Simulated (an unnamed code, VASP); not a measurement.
# Cross-check of TaC between VASP and the unnamed code

Wanted: the spread between two codes on one cell, functional and k mesh. The cell is taken from a series of runs on this material, whose earlier steps may have relaxed, scaled, displaced or heated it; both programs get it as it stands.

Calculated with the unnamed code; plane waves, with VASP 6.6.1 beside it; LDA.

**1. Set-up**

Symmetry: I4/mmm, No. 139, tetragonal system. Conventional cell: a = 3.027 Å, b = 3.027 Å, c = 4.454 Å, α = 90.00°, β = 90.00°, γ = 90.00°. Nearest to C lie 6 Ta at 2.14 to 2.23 Å. Nearest to Ta lie 6 C at 2.14 to 2.23 Å. Farther neighbours are not listed.

**2. The unnamed code: zone-centre phonons, LDA, pair 1**

The unnamed code runs on its PAW soft_1 files.

Second derivatives magnify differences that forces hide, and they need a tight electronic threshold.

input.yaml

```yaml
crystal:
  lattice:
    - [0.0, 2.1406778467, 2.2269429216]
    - [2.1406778467, 0.0, 2.2269429216]
    - [2.1406778467, 2.1406778467, 0.0]
  atoms:
    - { symbol: C, position: [0.5, 0.5, 0.5] }
    - { symbol: Ta, position: [0.0, 0.0, 0.0] }
kpoints:
  mp_grid: { grid: [16, 16, 16] }
hamiltonian:
  xc: lda
  pseudopotentials: { kind: paw, paw: { folder: soft_1 }, xc_functional: pbe }
scf:
  occupations: { method: methfessel_paxton, width: 0.2 }
output:
  eigenvalues: true
phonons:
  method: dfpt
```

Command:

```
dft run input.yaml --threads 4 --pin off --max-ram 10240MiB --backend cpu --events-out ev --progress --plain --runs-dir out
```

Numbers of over 12 decimals in the logs are rounded to 6 here.

The log of the run:

```text
zone centre: on kpoints.mp_grid the ground state, and the responses unless they are solved on pairs of k-points, stand on 621 of the mesh's 4096 k-points, reduced under 8 symmetry operations, with k and −k counted as one. Each operation leaves every solved displacement unchanged or reverses it
Engine: dft, x86_64-unknown-linux-gnu
Pseudopotentials: kind: paw
Pseudopotential: C, paw, valence charge 4, recommended cutoff 420 eV (normal), soft_1/C.paw
Pseudopotential: Ta, paw, valence charge 13, recommended cutoff 420 eV (normal), soft_1/Ta.paw
Functional definition: SPW92
  exchange = slater_x
  correlation = pw_c
Crystal: 2 atoms, lattice volume = 20.410 Å³
Basis set: ecut = 420 eV, 403 PW (Γ), exchange–correlation on 48×48×48 points (8 copies of the dense FFT grid, shifted against one another)
Bands: 13, of which v1, the nominal top of the filled ones, is band 9 counted from 1 (8 counted from 0)
Symmetry: 16 space group operations
k-points: 621 of 4096 (irreducible under 8 space group operations)
Non-local potential: C, projectors of the file, l = 0: 2, l = 1: 2, l = 2: 1
Non-local potential: Ta, projectors of the file, l = 0: 3, l = 1: 2, l = 2: 2, l = 3: 1
PAW form: soft (Blöchl's): semilocal exchange-correlation on the pseudo side does not see the compensation charge
PAW frozen core: C, regenerated for the run's functional, and the local potential with it (the file was generated under x = pbe(κ = 0.804, μ = 0.219515), c = pbe(β = 0.066725))
PAW frozen core: Ta, regenerated for the run's functional, and the local potential with it (the file was generated under x = pbe(κ = 0.804, μ = 0.219515), c = pbe(β = 0.066725))
PAW one-centre angular grid: C, 110 points (default); XC on 64 Gauss nodes
PAW one-centre angular grid: Ta, 590 points (default); XC on 64 Gauss nodes
Initial density: superposition of atomic densities (chi_scale 0.1, normalization cell, long waves kept (reshape's long-wave potential 0.00 eV rms))
Initial wavefunctions: pseudopotential atomic-orbital guess
Functional: x = slater, c = lda
SCF iter   1: F=—  HF=-9928.598760 eV  |F-HF|=—  |Δ(HF+E_count)|=         —  Δρ=1.18e-1  dr2=3.72e0  ethr=3.10e-3  ⟨swp⟩=5.0  Hψ=39072  notcnv=0
preconditioner: auto → none  [metal: Δε(μ)=0.051 eV  Ē_g=11.710 eV  σ=0.200 eV  W_gap=0.21  n_scr=8 (ndim 8)  ℏωp=24.7 eV  f_vac=0.000  D(μ)=0.41/eV (n_scr^D=0)  sad-step TF]
SCF iter   2: F=—  HF=-9928.077485 eV  |F-HF|=—  |Δ(HF+E_count)|=   5.21e-1  S|Δr|=    0.00e0  Δρ=7.96e-2  dr2=1.74e0  ethr=3.10e-3  ⟨swp⟩=2.0  Hψ=14610  notcnv=0  defer=157
SCF iter   3: F=—  HF=-9927.608193 eV  |F-HF|=—  |Δ(HF+E_count)|=   4.69e-1  S|Δr|=    0.00e0  Δρ=4.47e-3  dr2=2.05e-3  ethr=3.10e-3  ⟨swp⟩=5.0  Hψ=60941  notcnv=0
automatic band count: the SCF goes on with 17 bands, as 13 were too few: they end inside the smearing window of the response
SCF iter   4: F=—  HF=-9927.608128 eV  |F-HF|=—  |Δ(HF+E_count)|=   6.44e-5  S|Δr|=    0.00e0  Δρ=9.47e-4  dr2=1.34e-4  ethr=1.21e-5  ⟨swp⟩=2.5  Hψ=20874  notcnv=0
SCF iter   5: F=—  HF=-9927.608153 eV  |F-HF|=—  |Δ(HF+E_count)|=   2.53e-5  S|Δr|=    0.00e0  Δρ=1.56e-4  dr2=3.17e-6  ethr=7.91e-7  ⟨swp⟩=2.5  Hψ=13024  notcnv=0
SCF iter   6: F=—  HF=-9927.608154 eV  |F-HF|=—  |Δ(HF+E_count)|=   2.40e-7  S|Δr|=    0.00e0  Δρ=1.09e-5  dr2=1.99e-8  ethr=1.86e-8  ⟨swp⟩=2.4  Hψ=13215  notcnv=0
SCF iter   7: F=—  HF=-9927.608154 eV  |F-HF|=—  |Δ(HF+E_count)|=   6.35e-8  S|Δr|=    0.00e0  Δρ=6.99e-7  dr2=7.01e-11  ethr=1.17e-10  ⟨swp⟩=2.4  Hψ=12843  notcnv=0
SCF iter   8: F=-9927.608154 eV  HF=-9927.608154 eV  |F-HF|=3.64e-12  |Δ(HF+E_count)|=  1.46e-11  S|Δr|=    0.00e0  Δρ=9.55e-8  dr2=7.10e-13  ethr=1.00e-12  ⟨swp⟩=8.6  Hψ=46459  notcnv=0
SCF 1 converged in 8 iterations: F = -9927.608154 eV  dr2 = 7.10e-13
  greatest PAW one-centre occupation: 0.999 electrons in one spin orbital (limit 2), on the Ta atom at site 1 (counted from 0), in its partial waves of l = 0
DFPT response loops at Γ: preconditioner auto → Kerker (q_TF=auto, 2.646 Å⁻¹) (partly filled bands, converged f_vac=0.000); β = 1.00, the filter's whole step (`scf.mixing.beta` (0.50) is not read by the response loops under this deck's `scf.mixing.preconditioner`; to damp them name `kerker` or `kerker_dos`, under which they read `scf.mixing.beta`, and type it under 1.00, their step now; both keys bind the ground state too); Broyden in place of MSR1
SCF converged after 8 iterations
Stability not checked: this state was not tested for a lower state beside it, because cold or Methfessel-Paxton smearing, or corrected tetrahedra, fill the levels in a way that the test cannot read (fill_not_monotonic; see scf.lower_state_search)
Free energy (F): -9927.608154 eV
Harris-Foulkes:  -9927.608154 eV  (|F-HF|=3.64e-12)
Internal energy: -9927.607360 eV  (E = F + TS)
E sigma→0 (E₀):  -9927.607955 eV
Entropy (-TS):   -0.000794 eV (-0.397 meV/atom)
Fermi energy:    21.316465 eV
--- Per-component energies (eV) ---
  E_band       = -42.128059
  E_kinetic    = 487.513047
  E_local      = -503.907130  (includes V_loc(G=0)·N_el)
  E_nonlocal   = 19.300260
  E_hartree    = 183.996822
  E_xc         = -368.813910
  E_vxc        = -296.421528  (∫ρ·V_xc dr)
  E_paw        = -8150.732483  (= ΣΔE_a)
  E_vpaw       = -116.606465  (= ΣTr[D̂ρ^β])
  E_aug_tail   = 0.000109  (compensation charges beyond the density's cutoff)
  E_ewald      = -1595.285905
  E_core_change = 0.321830  (= ΣΔE_core)
  E_smearing   = -0.000794  (= −TS)
  E_closure    = 0.000000  (closes the sum)
  Σ components = -9927.608154   (vs F -9927.608154, Δ=0.00e0)
--- Band table (eV; the first three rows and the last of 621) ---
  k-point 0: bands = [... 5 lower, 19.4832, 19.9973, 19.9973, 20.6374, 20.9080, 20.9080, 21.6825, 22.3531, ... 4 higher]
  k-point 1: bands = [... 5 lower, 19.1408, 19.4237, 19.7613, 20.3283, 20.4860, 21.2142, 22.6185, 23.2500, ... 4 higher]
  k-point 2: bands = [... 5 lower, 18.1346, 18.5102, 18.8085, 20.4865, 20.6536, 21.6709, 24.0472, 24.7392, ... 4 higher]
  k-point 620: bands = [... 5 lower, 16.3404, 16.4634, 19.8013, 19.8013, 24.2478, 25.8979, 25.8979, 28.7689, ... 4 higher]
--- Phonons (Γ-DFPT): 4 representative perturbations + reference, on 621 of 4096 k-points (Σ response iterations 12) ---
  k mesh reduced under 8 symmetry operations, with k and −k counted as one. Each operation leaves every solved displacement unchanged or reverses it
  ASR residual: 5.642e-5 → 0.000e0 eV/Å²; symmetrization residual: 1.268e-6 eV/Å²
  ASR residual per site (eV/Å²): 2.95e-5 5.64e-5
  Γ frequencies (cm⁻¹): 0.00 0.00 0.00 519.13 680.08 680.08
  non-analytic LO–TO correction: not included (Born effective charges unavailable; polar crystals: no LO–TO splitting at Γ)
```

It took 29 s on 4 threads of Intel Xeon at 2.70GHz, shared host; peak memory 0.8 GiB.

[end of part 1 of 3]

[Lines on the potential files, build, host, timing and source positions are cut from VASP's logs without a mark.]

[Logs are printed without paths, hosts, clocks, repeated set-up lines and the standing remarks that a program may print on its own settings, such as how far it seeks lower states.]

[Hosts, paths, dates, database ids (printed as entryN), source tags and the programs' standing remarks are cut or masked in the printed files.]

[VASP runs that did not converge can be left out without a line of their own.]
